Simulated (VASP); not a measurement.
# SrIr2 (Fd-3m) in VASP: further runs, part 2 of 2

VASP 6.6.1.

**4. Single point, PBEsol**

This run uses another cell than the first one, of 20.92 Å³/atom.

Input file INCAR:

```
SYSTEM = SrIr2
ALGO = Normal
EDIFF = 1E-6
ENCUT = 520
GGA = PS
ISIF = 2
ISMEAR = 1
LASPH = .True.
LCHARG = .False.
LREAL = .False.
LWAVE = .False.
NBANDS = 37
NELM = 100
PREC = Accurate
SIGMA = 0.15
```

Input file KPOINTS:

```
k-points
0
Gamma
  6 6 6
  0 0 0
```

Input file POSCAR:

```
SrIr2
1.0
    0.0000000000      3.9742784445      3.9742784445
    3.9742784445      0.0000000000      3.9742784445
    3.9742784445      3.9742784445      0.0000000000
Sr Ir
2 4
Direct
    0.0000000000      0.0000000000      0.0000000000
    0.2500000000      0.2500000000      0.2500000000
    0.6250000000      0.6250000000      0.6250000000
    0.1250000000      0.6250000000      0.6250000000
    0.6250000000      0.6250000000      0.1250000000
    0.6250000000      0.1250000000      0.6250000000
```

Potentials or basis: VASP PAW PBE potentials, release 64 (Sr_sv, Ir).

Run with:

```console
> cat potpaw_PBE.64/Sr_sv/POTCAR potpaw_PBE.64/Ir/POTCAR > POTCAR
> mpirun -np 1 vasp_std > vasp.out
```

OUTCAR:

```text
SYSTEM = SrIr2
   EDIFF = 1E-6
   ENCUT = 520
   GGA = PS
   ISIF = 2
   ISMEAR = 1
   LASPH = .True.
   LREAL = .False.
   NELM = 100
   PREC = Accurate

 ion  position               nearest neighbor table
   1  0.000  0.000  0.000-   6 3.30   4 3.30   3 3.30   3 3.30   5 3.30   5 3.30   3 3.30   4 3.30
                             6 3.30   4 3.30   5 3.30   6 3.30   2 3.44   2 3.44   2 3.44   2 3.44
   2  0.250  0.250  0.250-   3 3.30   4 3.30   6 3.30   4 3.30   4 3.30   6 3.30   3 3.30   5 3.30
                             5 3.30   3 3.30   5 3.30   6 3.30   1 3.44   1 3.44   1 3.44   1 3.44
   3  0.625  0.625  0.625-   4 2.81   5 2.81   6 2.81   5 2.81   6 2.81   4 2.81   1 3.30   2 3.30
                             1 3.30   2 3.30   1 3.30   2 3.30
   4  0.125  0.625  0.625-   3 2.81   5 2.81   6 2.81   3 2.81   5 2.81   6 2.81   2 3.30   1 3.30
                             2 3.30   1 3.30   1 3.30   2 3.30
   5  0.625  0.625  0.125-   3 2.81   3 2.81   4 2.81   6 2.81   6 2.81   4 2.81   1 3.30   2 3.30
                             1 3.30   2 3.30   1 3.30   2 3.30
   6  0.625  0.125  0.625-   3 2.81   5 2.81   3 2.81   4 2.81   5 2.81   4 2.81   1 3.30   2 3.30
                             2 3.30   1 3.30   1 3.30   2 3.30

  LATTYP: Found a face centered cubic cell.
 ALAT       =     7.9485568890

  Lattice vectors:

 A1 = (   0.0000000000,   3.9742784445,   3.9742784445)
 A2 = (   3.9742784445,   0.0000000000,   3.9742784445)
 A3 = (   3.9742784445,   3.9742784445,   0.0000000000)

Analysis of symmetry for initial positions (statically):
=====================================================================
 Subroutine PRICEL returns:
 Original cell was already a primitive cell.

 Routine SETGRP: Setting up the symmetry group for a
 face centered cubic supercell.

 Subroutine GETGRP returns: Found 48 space group operations
 (whereof 24 operations were pure point group operations)
 out of a pool of 48 trial point group operations.

The static configuration has the point symmetry T_d .
 The point group associated with its full space group is O_h .

Analysis of symmetry for dynamics (positions and initial velocities):
=====================================================================
 Subroutine PRICEL returns:
 Original cell was already a primitive cell.

 Routine SETGRP: Setting up the symmetry group for a
 face centered cubic supercell.

 Subroutine GETGRP returns: Found 48 space group operations
 (whereof 24 operations were pure point group operations)
 out of a pool of 48 trial point group operations.

The dynamic configuration has the point symmetry T_d .
 The point group associated with its full space group is O_h .

 Subroutine INISYM returns: Found 48 space group operations
 (whereof 24 operations are pure point group operations),
 and found     1 'primitive' translations

----------------------------------------------------------------------------------------

                                     Primitive cell

  volume of cell :     125.5466

  direct lattice vectors                    reciprocal lattice vectors
     0.000000000  3.974278444  3.974278444    -0.125809001  0.125809001  0.125809001
     3.974278444  0.000000000  3.974278444     0.125809001 -0.125809001  0.125809001
     3.974278444  3.974278444  0.000000000     0.125809001  0.125809001 -0.125809001

  length of vectors
     5.620478477  5.620478477  5.620478477     0.217907581  0.217907581  0.217907581

[... 49 lines left out ...]
  0.166667  0.166667  0.000000      6.000000
  0.333333  0.166667  0.000000     24.000000
[... 8 lines left out ...]
 -0.333333  0.333333  0.166667     24.000000
 -0.333333  0.500000  0.166667     12.000000
   k-points           NKPTS =     16   k-points in BZ     NKDIM =     16   number of bands    NBANDS=     37
   number of dos      NEDOS =    301   number of ions     NIONS =      6
   total plane-waves  NPLWV =  74088
   dimension x,y,z NGX =    42 NGY =   42 NGZ =   42
   dimension x,y,z NGXF=    84 NGYF=   84 NGZF=   84
   ions per type =               2   4
   NGX,Y,Z   is equivalent  to a cutoff of  12.42, 12.42, 12.42 a.u.
   NGXF,Y,Z  is equivalent  to a cutoff of  24.85, 24.85, 24.85 a.u.
 SYSTEM =  SrIr2
   PREC   = accura    normal or accurate (medium, high low for compatibility)
   ISTART =      0    job   : 0-new  1-cont  2-samecut
   ICHARG =      2    charge: 1-file 2-atom 10-const
   ISPIN  =      1    spin polarized calculation?
   LNONCOLLINEAR =      F non collinear calculations
   LSORBIT =      F    spin-orbit coupling
   LASPH  =      T    aspherical Exc in radial PAW
   ENCUT  =  520.0 eV  38.22 Ry    6.18 a.u.  10.45 10.45 10.45*2*pi/ulx,y,z
   NELM   =    100;   NELMIN=  2; NELMDL= -5     # of ELM steps
   EDIFF  = 0.1E-05   stopping-criterion for ELM
   LREAL  =      F    real-space projection
   EDIFFG = 0.1E-04   stopping-criterion for IOM
   NSW    =      0    number of steps for IOM
   IBRION =     -1    ionic relax: 0-MD 1-quasi-New 2-CG
   NFREE  =      0    steps in history (QN), initial steepest desc. (CG)
   ISIF   =      2    stress and relaxation
   ISYM   =      2    0-nonsym 1-usesym 2-fastsym
   POTIM  = 0.5000    time-step for ionic-motion
   TEBEG  =    0.0;   TEEND  =   0.0 temperature during run
   PSTRESS=    0.0 pullay stress
   NELECT =      56.0000    total number of electrons
   NUPDOWN=      -1.0000    fix difference up-down
   EMIN   =  10.00;   EMAX   =-10.00  energy-range for DOS
   EFERMI =   0.00;   METHOD = LEGACY
   ISMEAR =     1;   SIGMA  =   0.15  broadening in eV -4-tet -1-fermi 0-gaus
   EFERMI_NEDOS =   21; number of points for ismear=-14 and -15
   IALGO  =     38    algorithm
   IMIX   =      4    mixing-type and parameters
     AMIX     =   0.40;   BMIX     =  1.00
     AMIX_MAG =   1.60;   BMIX_MAG =  1.00
  volume/ion in A,a.u.               =      20.92       141.21
  Fermi-wavevector in a.u.,A,eV,Ry     =   1.250842  2.363749 21.287762  1.564606
  Thomas-Fermi vector in A             =   2.384818
   LORBIT       =      0    0 simple, 1 ext, 2 COOP (PROOUT), +10 PAW based schemes
   GGA     = PS    functional components
   LHFCALC =     F    Hartree Fock is set to
   AEXX    =    0.0000 exact exchange contribution
   IVDW    =     0    specifies the selected vdW correction
   LEPSILON=     F    determine dielectric tensor
   LRPA    =     F    only Hartree local field effects (RPA)
 non-spin polarized calculation
 Methfessel and Paxton  Order N= 1 SIGMA  =   0.15
  energy-cutoff  :      520.00
  volume of cell :      125.55
 maximum number of plane-waves:      3402
 NGX is ok and might be reduce to    42
   NGX = 21   NGY = 21   NGZ = 21

 number of electron      55.9999999 magnetization

 Free energy of the ion-electron system (eV)
  ---------------------------------------------------
  ext. energy  EPLUGINS =         0.00000000
  ---------------------------------------------------
  free energy    TOTEN  =       -43.64278167 eV

  energy without entropy =      -43.64020202  energy(sigma->0) =      -43.64192178

 E-fermi :   4.9227     XC(G=0): -11.5066

 val. band max:        4.9206295198   @ k =   0.3333   0.1667   0.0000
 cond. band min:       4.9411547059   @ k =   0.5000   0.0000   0.0000
 fundamental gap:      0.0205251861
 Fermi energy:         4.9226504494

 k-point     1 :       0.0000    0.0000    0.0000
  band No.  band energies     occupation
      1     -29.1533      2.00000
      2     -29.0051      2.00000
      3     -11.4640      2.00000
      4     -11.4640      2.00000
      5     -11.4640      2.00000
      6     -11.0499      2.00000
[... 629 lines left out ...]
     36       9.0875      0.00000
     37      10.1417      0.00000

------------------------ aborting loop because EDIFF is reached ----------------------------------------

  FORCE on cell =-STRESS in cart. coord.  units (eV):
  Direction    XX          YY          ZZ          XY          YZ          ZX
  --------------------------------------------------------------------------------------
  -------------------------------------------------------------------------------------
  Total      -11.4656143    -11.4656143    -11.4656143     -0.0000000     -0.0000000      0.0000000
  in kB     -146.3197808   -146.3197808   -146.3197808     -0.0000000     -0.0000000      0.0000000
  external PRESSURE =    -146.3197808 kB  Pullay stress =       0.0000000 kB

 VOLUME and BASIS-vectors are now :
 -----------------------------------------------------------------------------
  energy-cutoff  :      520.00
  volume of cell :      125.55
      direct lattice vectors                 reciprocal lattice vectors
     0.000000000  3.974278444  3.974278444    -0.125809001  0.125809001  0.125809001
     3.974278444  0.000000000  3.974278444     0.125809001 -0.125809001  0.125809001
     3.974278444  3.974278444  0.000000000     0.125809001  0.125809001 -0.125809001

 POSITION                                       TOTAL-FORCE (eV/Angst)
 -----------------------------------------------------------------------------------
      0.00000      0.00000      0.00000        -0.000000     -0.000000      0.000000
      1.98714      1.98714      1.98714         0.000000      0.000000     -0.000000
      4.96785      4.96785      4.96785        -0.000000      0.000000     -0.000000
      4.96785      2.98071      2.98071        -0.000000      0.000000     -0.000000
      2.98071      2.98071      4.96785        -0.000000      0.000000     -0.000000
      2.98071      4.96785      2.98071        -0.000000      0.000000     -0.000000
 -----------------------------------------------------------------------------------
    total drift:                                0.000000      0.000000      0.000000

  FREE ENERGIE OF THE ION-ELECTRON SYSTEM (eV)
  ---------------------------------------------------
  free  energy   TOTEN  =       -43.6427816653 eV

  energy  without entropy=      -43.6402020238  energy(sigma->0) =      -43.64192178
```

It took 2.6 min on 1 thread of Intel Xeon 8259CL, shared host; peak memory 0.28 GiB.

What came out:

| Property | Result |
| --- | --- |
| Free energy | -43.6428 eV |
| Pressure | -14.6 GPa |
| Band gap on the k mesh | zero (bands 28 and 29 overlap by 1.20 eV) |

Caveat: the cell stands under tension; the PAW data sets were made with another functional, which shifts forces and pressure a little; spin-orbit coupling is left out, which moves the levels of the heavy elements.

**5. Overview**

| cell | gap on the mesh (eV) | pressure (GPa) |
| --- | --- | --- |
| a = 5.534 Å, angles 60.0°, 6 atoms | none | -9.8 |
| a = 5.578 Å, angles 60.0°, 6 atoms | none | -12.4 |
| a = 5.620 Å, angles 60.0°, 6 atoms | none | -14.6 |

Alike in all rows: task single point; level PBEsol; potentials or basis VASP PAW PBE potentials, release 64 (Sr_sv, Ir); no spin polarisation; k mesh 6 × 6 × 6; cutoff (eV) 520; smearing methfessel-paxton 0.15 eV.

Caveats: the cell stands under tension; the PAW data sets were made with another functional, which shifts forces and pressure a little; spin-orbit coupling is left out, which moves the levels of the heavy elements.

Absolute energies hang on the potentials; compare differences alone.

The gap in the log of VASP goes by the Fermi energy; the results here count the filled bands.